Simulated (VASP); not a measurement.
# YBRh3 (Pm-3m) in VASP: notebook

YBRh3 is run at these levels: PBEsol; tasks: single point.

All numbers are computed with VASP 6.6.1; they aren't measurements. Logs are shortened: lines on timing, memory, paths and dates and some standing lists are left out, and cuts for length are marked.

**1. The cell of the first run**

Symmetry: Pm-3m, No. 221, cubic system. Conventional cell: a = 4.065 Å, b = 4.065 Å, c = 4.065 Å, α = 90.00°, β = 90.00°, γ = 90.00°. Y (site symmetry m-3m) has 12 Rh at 2.87 Å and 8 B at 3.52 Å within 3.8 Å. Within 2.7 Å of B (site symmetry m-3m) lie 6 Rh at 2.03 Å. Rh (site symmetry 4/mmm) has 2 B at 2.03 Å within 2.7 Å.

**2. Single point, PBEsol (13.43 Å³/atom)**

Input file INCAR:

```
SYSTEM = YBRh3
  PREC = Accurate
  ENCUT = 520
  EDIFF = 1E-6
  ISMEAR = 0
  SIGMA = 0.1
  LREAL = .False.
  LASPH = .True.
  NELM = 100
  ALGO = Fast
  ISIF = 2
  LWAVE = .False.
  LCHARG = .False.
  GGA = PS
  NBANDS = 38
```

Input file KPOINTS:

```
Automatic mesh
0
Gamma
  8 8 8
  0 0 0
```

Input file POSCAR:

```
YBRh3
1.0
    4.0649534353      0.0000000000      0.0000000000
    0.0000000000      4.0649534353      0.0000000000
    0.0000000000      0.0000000000      4.0649534353
Y B Rh
1 1 3
Direct
    0.0000000000      0.0000000000      0.0000000000
    0.5000000000      0.5000000000      0.5000000000
    0.0000000000      0.5000000000      0.5000000000
    0.5000000000      0.0000000000      0.5000000000
    0.5000000000      0.5000000000      0.0000000000
```

Potentials or basis: VASP PAW PBE potentials, release 64 (Y_sv, B, Rh_pv).

Started as:

```bash
$ cat potpaw_PBE.64/Y_sv/POTCAR potpaw_PBE.64/B/POTCAR potpaw_PBE.64/Rh_pv/POTCAR > POTCAR
$ mpirun -np 1 vasp_std > vasp.out
```

OUTCAR:

```text
SYSTEM = YBRh3
   PREC = Accurate
   ENCUT = 520
   EDIFF = 1E-6
   ISMEAR = 0
   LREAL = .False.
   LASPH = .True.
   NELM = 100
   ISIF = 2
   GGA = PS

 ion  position               nearest neighbor table
   1  0.000  0.000  0.000-   3 2.87   4 2.87   5 2.87   3 2.87   4 2.87   3 2.87   5 2.87   3 2.87
                             4 2.87   5 2.87   4 2.87   5 2.87
   2  0.500  0.500  0.500-   3 2.03   4 2.03   5 2.03   5 2.03   4 2.03   3 2.03
   3  0.000  0.500  0.500-   2 2.03   2 2.03   4 2.87   5 2.87   1 2.87   5 2.87   1 2.87   4 2.87
                             1 2.87   1 2.87   4 2.87   5 2.87   5 2.87   4 2.87
   4  0.500  0.000  0.500-   2 2.03   2 2.03   3 2.87   5 2.87   1 2.87   5 2.87   1 2.87   3 2.87
                             5 2.87   5 2.87   1 2.87   3 2.87   1 2.87   3 2.87
   5  0.500  0.500  0.000-   2 2.03   2 2.03   3 2.87   4 2.87   1 2.87   3 2.87   4 2.87   1 2.87
                             4 2.87   4 2.87   1 2.87   3 2.87   3 2.87   1 2.87

  LATTYP: Found a simple cubic cell.
 ALAT       =     4.0649534353

  Lattice vectors:

 A1 = (   4.0649534353,   0.0000000000,   0.0000000000)
 A2 = (   0.0000000000,   4.0649534353,   0.0000000000)
 A3 = (   0.0000000000,   0.0000000000,   4.0649534353)

Analysis of symmetry for initial positions (statically):
=====================================================================
 Subroutine PRICEL returns:
 Original cell was already a primitive cell.

 Routine SETGRP: Setting up the symmetry group for a
 simple cubic supercell.

 Subroutine GETGRP returns: Found 48 space group operations
 (whereof 48 operations were pure point group operations)
 out of a pool of 48 trial point group operations.

The static configuration has the point symmetry O_h .

Analysis of symmetry for dynamics (positions and initial velocities):
=====================================================================
 Subroutine PRICEL returns:
 Original cell was already a primitive cell.

 Routine SETGRP: Setting up the symmetry group for a
 simple cubic supercell.

 Subroutine GETGRP returns: Found 48 space group operations
 (whereof 48 operations were pure point group operations)
 out of a pool of 48 trial point group operations.

The dynamic configuration has the point symmetry O_h .

 Subroutine INISYM returns: Found 48 space group operations
 (whereof 48 operations are pure point group operations),
 and found     1 'primitive' translations

----------------------------------------------------------------------------------------

                                     Primitive cell

  volume of cell :      67.1687

  direct lattice vectors                    reciprocal lattice vectors
     4.064953435  0.000000000  0.000000000     0.246005278  0.000000000  0.000000000
     0.000000000  4.064953435  0.000000000     0.000000000  0.246005278  0.000000000
     0.000000000  0.000000000  4.064953435     0.000000000  0.000000000  0.246005278

  length of vectors
     4.064953435  4.064953435  4.064953435     0.246005278  0.246005278  0.246005278

  position of ions in fractional coordinates (direct lattice)
     0.000000000  0.000000000  0.000000000
     0.500000000  0.500000000  0.500000000
     0.000000000  0.500000000  0.500000000
     0.500000000  0.000000000  0.500000000
     0.500000000  0.500000000  0.000000000

  ion indices of the primitive-cell ions
   primitive index   ion index
                 1           1
                 2           2
                 3           3
                 4           4
                 5           5

----------------------------------------------------------------------------------------

 KPOINTS: Automatic mesh

Automatic generation of k-mesh.
 Grid dimensions read from file:
 generate k-points for:    8    8    8

 Generating k-lattice:

  Cartesian coordinates                     Fractional coordinates (reciprocal lattice)
     0.030750660  0.000000000  0.000000000     0.125000000  0.000000000  0.000000000
     0.000000000  0.030750660  0.000000000     0.000000000  0.125000000  0.000000000
     0.000000000  0.000000000  0.030750660     0.000000000  0.000000000  0.125000000

  Length of vectors
     0.030750660  0.030750660  0.030750660

  Shift w.r.t. Gamma in fractional coordinates (k-lattice)
     0.000000000  0.000000000  0.000000000

 Subroutine IBZKPT returns following result:
 ===========================================

 Found     35 irreducible k-points:

 Following reciprocal coordinates:
            Coordinates               Weight
  0.000000  0.000000  0.000000      1.000000
  0.125000  0.000000  0.000000      6.000000
  0.250000  0.000000  0.000000      6.000000
  0.375000  0.000000  0.000000      6.000000
  0.500000  0.000000  0.000000      3.000000
  0.125000  0.125000  0.000000     12.000000
[... 16 lines left out ...]
  0.375000  0.375000  0.125000     24.000000
  0.500000  0.375000  0.125000     24.000000
 [... further k-points ...]
   k-points           NKPTS =     35   k-points in BZ     NKDIM =     35   number of bands    NBANDS=     38
   number of dos      NEDOS =    301   number of ions     NIONS =      5
   total plane-waves  NPLWV =  27000
   dimension x,y,z NGX =    30 NGY =   30 NGZ =   30
   dimension x,y,z NGXF=    60 NGYF=   60 NGZF=   60
   ions per type =               1   1   3
   NGX,Y,Z   is equivalent  to a cutoff of  12.27, 12.27, 12.27 a.u.
   NGXF,Y,Z  is equivalent  to a cutoff of  24.54, 24.54, 24.54 a.u.
 SYSTEM =  YBRh3
   PREC   = accura    normal or accurate (medium, high low for compatibility)
   ISTART =      0    job   : 0-new  1-cont  2-samecut
   ICHARG =      2    charge: 1-file 2-atom 10-const
   ISPIN  =      1    spin polarized calculation?
   LNONCOLLINEAR =      F non collinear calculations
   LSORBIT =      F    spin-orbit coupling
   LASPH  =      T    aspherical Exc in radial PAW
   ENCUT  =  520.0 eV  38.22 Ry    6.18 a.u.   7.56  7.56  7.56*2*pi/ulx,y,z
   NELM   =    100;   NELMIN=  2; NELMDL= -5     # of ELM steps
   EDIFF  = 0.1E-05   stopping-criterion for ELM
   LREAL  =      F    real-space projection
   EDIFFG = 0.1E-04   stopping-criterion for IOM
   NSW    =      0    number of steps for IOM
   IBRION =     -1    ionic relax: 0-MD 1-quasi-New 2-CG
   NFREE  =      0    steps in history (QN), initial steepest desc. (CG)
   ISIF   =      2    stress and relaxation
   ISYM   =      2    0-nonsym 1-usesym 2-fastsym
   POTIM  = 0.5000    time-step for ionic-motion
   TEBEG  =    0.0;   TEEND  =   0.0 temperature during run
   PSTRESS=    0.0 pullay stress
   NELECT =      59.0000    total number of electrons
   NUPDOWN=      -1.0000    fix difference up-down
   EMIN   =  10.00;   EMAX   =-10.00  energy-range for DOS
   EFERMI =   0.00;   METHOD = LEGACY
   ISMEAR =     0;   SIGMA  =   0.10  broadening in eV -4-tet -1-fermi 0-gaus
   EFERMI_NEDOS =   21; number of points for ismear=-14 and -15
   IALGO  =     68    algorithm
   IMIX   =      4    mixing-type and parameters
     AMIX     =   0.40;   BMIX     =  1.00
     AMIX_MAG =   1.60;   BMIX_MAG =  1.00
  volume/ion in A,a.u.               =      13.43        90.66
  Fermi-wavevector in a.u.,A,eV,Ry     =   1.567845  2.962798 33.445018  2.458139
  Thomas-Fermi vector in A             =   2.669965
   LORBIT       =      0    0 simple, 1 ext, 2 COOP (PROOUT), +10 PAW based schemes
   GGA     = PS    functional components
   LHFCALC =     F    Hartree Fock is set to
   AEXX    =    0.0000 exact exchange contribution
   IVDW    =     0    specifies the selected vdW correction
   LEPSILON=     F    determine dielectric tensor
   LRPA    =     F    only Hartree local field effects (RPA)
 non-spin polarized calculation
 RMM-DIIS sequential band-by-band and
 Gauss-broadening in eV      SIGMA  =   0.10
  energy-cutoff  :      520.00
  volume of cell :       67.17
 maximum number of plane-waves:      1856
   NGX = 15   NGY = 15   NGZ = 15

 number of electron      59.0000043 magnetization

 Free energy of the ion-electron system (eV)
  ---------------------------------------------------
  ext. energy  EPLUGINS =         0.00000000
  ---------------------------------------------------
  free energy    TOTEN  =       -42.00355706 eV

  energy without entropy =      -41.98567958  energy(sigma->0) =      -41.99461832

 E-fermi :   9.3301     XC(G=0): -13.2860

 val. band max:        9.3098105326   @ k =   0.3750   0.1250   0.1250
 cond. band min:       9.3312557609   @ k =   0.3750   0.3750   0.2500
 fundamental gap:      0.0214452283
 Fermi energy:         9.3300761719

 k-point     1 :       0.0000    0.0000    0.0000
  band No.  band energies     occupation
      1     -37.2662      2.00000
      2     -37.2662      2.00000
      3     -37.2662      2.00000
      4     -36.7014      2.00000
      5     -36.7014      2.00000
      6     -36.7014      2.00000
[... 30 lines left out ...]
     37      17.1170      0.00000
     38      17.4353      0.00000

 k-point     2 :       0.1250    0.0000    0.0000
  band No.  band energies     occupation
      1     -37.2637      2.00000
      2     -37.2637      2.00000
      3     -37.2613      2.00000
      4     -36.7079      2.00000
      5     -36.7026      2.00000
      6     -36.7026      2.00000
[... 30 lines left out ...]
     37      15.7931      0.00000
     38      17.1849      0.00000

 k-point     3 :       0.2500    0.0000    0.0000
  band No.  band energies     occupation
      1     -37.2576      2.00000
      2     -37.2576      2.00000
      3     -37.2489      2.00000
      4     -36.7241      2.00000
      5     -36.7074      2.00000
      6     -36.7074      2.00000
[... 30 lines left out ...]
     37      15.6851      0.00000
[... 781 lines left out ...]
 k-point    23 :       0.3750    0.3750    0.1250
  band No.  band energies     occupation
      1     -37.3693      2.00000
      2     -37.2061      2.00000
      3     -37.1245      2.00000
      4     -36.8206      2.00000
      5     -36.7560      2.00000
      6     -36.7545      2.00000
[... 30 lines left out ...]
     37      15.0836      0.00000
     38      16.1523      0.00000

 k-point    24 :       0.5000    0.3750    0.1250
  band No.  band energies     occupation
      1     -37.3769      2.00000
      2     -37.2035      2.00000
      3     -37.1134      2.00000
      4     -36.8291      2.00000
      5     -36.7612      2.00000
      6     -36.7550      2.00000
[... 30 lines left out ...]
     37      15.1918      0.00000
     38      16.1706      0.00000

 [... further k-points ...]

------------------------ aborting loop because EDIFF is reached ----------------------------------------

  FORCE on cell =-STRESS in cart. coord.  units (eV):
  Direction    XX          YY          ZZ          XY          YZ          ZX
  --------------------------------------------------------------------------------------
  -------------------------------------------------------------------------------------
  Total        6.0093698      6.0093698      6.0093698      0.0000000     -0.0000000      0.0000000
  in kB      143.3417773    143.3417773    143.3417773      0.0000000     -0.0000000      0.0000000
  external PRESSURE =     143.3417773 kB  Pullay stress =       0.0000000 kB

 VOLUME and BASIS-vectors are now :
 -----------------------------------------------------------------------------
  energy-cutoff  :      520.00
  volume of cell :       67.17
      direct lattice vectors                 reciprocal lattice vectors
     4.064953435  0.000000000  0.000000000     0.246005278  0.000000000  0.000000000
     0.000000000  4.064953435  0.000000000     0.000000000  0.246005278  0.000000000
     0.000000000  0.000000000  4.064953435     0.000000000  0.000000000  0.246005278

 POSITION                                       TOTAL-FORCE (eV/Angst)
 -----------------------------------------------------------------------------------
      0.00000      0.00000      0.00000         0.000000      0.000000      0.000000
      2.03248      2.03248      2.03248         0.000000      0.000000      0.000000
      0.00000      2.03248      2.03248         0.000000      0.000000      0.000000
      2.03248      0.00000      2.03248         0.000000      0.000000      0.000000
      2.03248      2.03248      0.00000         0.000000      0.000000      0.000000
 -----------------------------------------------------------------------------------
    total drift:                                0.000000      0.000000     -0.000000

  FREE ENERGIE OF THE ION-ELECTRON SYSTEM (eV)
  ---------------------------------------------------
  free  energy   TOTEN  =       -42.0035570583 eV

  energy  without entropy=      -41.9856795831  energy(sigma->0) =      -41.99461832
```

Run time: 69 s. Hardware: 1 thread of Intel Xeon 6975P-C (Granite Rapids), shared host; peak memory 0.23 GiB.

What came out:

* Free energy: -42.0036 eV
* Pressure: 14.3 GPa
* Band gap on the k mesh: zero (an odd number of electrons rules out a gap without spin polarisation)

Levels at points of the mesh, in eV from the Fermi level:
```tsv
k point	band 26	band 27	band 28	band 29	band 30	band 31	band 32	band 33
(0.00, 0.00, 0.00)	-0.79	-0.79	-0.79	0.32	0.33	0.33	0.33	4.06
(0.50, 0.00, 0.00)	-1.53	-1.30	-1.30	-0.84	0.34	1.97	1.97	3.45
(0.50, 0.50, 0.00)	-2.50	-1.60	-1.30	-0.99	-0.72	1.78	1.78	3.29
(0.50, 0.50, 0.50)	-1.43	0.14	0.14	0.14	1.67	1.67	1.67	2.45
```

Caveat: the cell stands under pressure; the PAW data sets were made with another functional, which shifts forces and pressure a little.

**3. Single point, PBEsol (13.86 Å³/atom)**

This run uses another cell than the first one, of 13.86 Å³/atom.

Input file INCAR:

```
PREC     = Accurate       # precision mode
ENCUT    = 520            # plane-wave cutoff, eV
EDIFF    = 1E-6           # SCF threshold, eV
ISMEAR   = 0              # smearing method
SIGMA    = 0.1            # smearing width, eV
LREAL    = F              # projectors in reciprocal space
LASPH    = T              # aspherical terms in the spheres
NELM     = 60             # most SCF steps
ALGO     = Normal         # electronic algorithm
ISIF     = 2              # what is computed and relaxed
LWAVE    = F              # write WAVECAR
LCHARG   = F              # write CHGCAR
GGA      = PS             # functional
NBANDS   = 38             # bands
```

Input file KPOINTS:

```
regular mesh
0
Gamma
  8 8 8
```

Edit POSCAR of step 2 so:

```diff
@@ -2,5 +2,5 @@
 1.0
-    4.0649534353      0.0000000000      0.0000000000
-    0.0000000000      4.0649534353      0.0000000000
-    0.0000000000      0.0000000000      4.0649534353
+    4.1077455634      0.0000000000      0.0000000000
+    0.0000000000      4.1077455634      0.0000000000
+    0.0000000000      0.0000000000      4.1077455634
 Y B Rh
```

Potentials or basis: VASP PAW PBE potentials, release 64 (Y_sv, B, Rh_pv).

Started as:

```bash
$ cat potpaw_PBE.64/Y_sv/POTCAR potpaw_PBE.64/B/POTCAR potpaw_PBE.64/Rh_pv/POTCAR > POTCAR
$ mpirun -np 1 vasp_std > vasp.out
```

Wall time 44 s (1 thread of Intel Xeon 6975P-C (Granite Rapids), shared host); peak memory 0.24 GiB.

Results (log left out):

```
Free energy            : -42.1430 eV
Pressure               : 6.6 GPa
Band gap on the k mesh : zero (an odd number of electrons rules out a gap without spin polarisation)
```

Levels at points of the mesh, in eV from the Fermi level:
```csv
k point,band 26,band 27,band 28,band 29,band 30,band 31,band 32,band 33
"(0.00, 0.00, 0.00)",-0.75,-0.75,-0.75,0.31,0.31,0.31,0.31,3.95
"(0.50, 0.00, 0.00)",-1.46,-1.24,-1.24,-0.80,0.32,1.93,1.93,3.38
"(0.50, 0.50, 0.00)",-2.38,-1.51,-1.24,-0.93,-0.65,1.69,1.69,3.25
"(0.50, 0.50, 0.50)",-1.35,0.13,0.13,0.13,1.61,1.61,1.61,2.36
```

Caveat: the cell stands under pressure; the PAW data sets were made with another functional, which shifts forces and pressure a little.

**4. Single point, PBEsol**

This run uses another cell than the first one, of 14.29 Å³/atom.

Input file INCAR:

```
SYSTEM = YBRh3
ALGO     = Fast           ! electronic algorithm
EDIFF    = 1E-6           ! SCF threshold, eV
ENCUT    = 520            ! plane-wave cutoff, eV
GGA      = PS             ! functional
ISIF     = 2              ! what is computed and relaxed
ISMEAR   = 0              ! smearing method
LASPH    = .True.         ! aspherical terms in the spheres
LCHARG   = .True.         ! write CHGCAR
LELF     = .True.         ! ELF
LREAL    = .False.        ! projectors in reciprocal space
LVHAR    = .True.       
LWAVE    = .False.        ! write WAVECAR
NBANDS   = 38             ! bands
NELM     = 80             ! most SCF steps
PREC     = Accurate       ! precision mode
SIGMA    = 0.1            ! smearing width, eV
```

Input file KPOINTS:

```
k-points
0
Gamma
  8 8 8
  0 0 0
```

Edit POSCAR of step 3 so:

```diff
@@ -2,5 +2,5 @@
 1.0
-    4.1077455634      0.0000000000      0.0000000000
-    0.0000000000      4.1077455634      0.0000000000
-    0.0000000000      0.0000000000      4.1077455634
+    4.1496642297      0.0000000000      0.0000000000
+    0.0000000000      4.1496642297      0.0000000000
+    0.0000000000      0.0000000000      4.1496642297
 Y B Rh
```

Started as:

```bash
$ cat potpaw_PBE.64/Y_sv/POTCAR potpaw_PBE.64/B/POTCAR potpaw_PBE.64/Rh_pv/POTCAR > POTCAR
$ mpirun -np 1 vasp_std > vasp.out
```

Run time: 61 s. Hardware: 1 thread of Intel Xeon 6975P-C (Granite Rapids), shared host; peak memory 0.24 GiB.

Results (log left out):

```yaml
Free_energy: -42.1863 eV
Pressure: -0.1 GPa
Band_gap_on_the_k_mesh: zero (an odd number of electrons rules out a gap without spin polarisation)
```

Levels at points of the mesh, in eV from the Fermi level:
| k point | band 27 | band 28 | band 29 | band 30 | band 31 | band 32 |
| --- | --- | --- | --- | --- | --- | --- |
| (0.00, 0.00, 0.00) | -0.70 | -0.70 | 0.30 | 0.30 | 0.30 | 0.30 |
| (0.50, 0.00, 0.00) | -1.18 | -1.18 | -0.75 | 0.30 | 1.89 | 1.89 |
| (0.50, 0.50, 0.00) | -1.43 | -1.18 | -0.88 | -0.58 | 1.61 | 1.61 |
| (0.50, 0.50, 0.50) | 0.13 | 0.13 | 0.13 | 1.56 | 1.56 | 1.56 |

Caveat: the PAW data sets were made with another functional, which shifts forces and pressure a little.

[end of part 1 of 2]
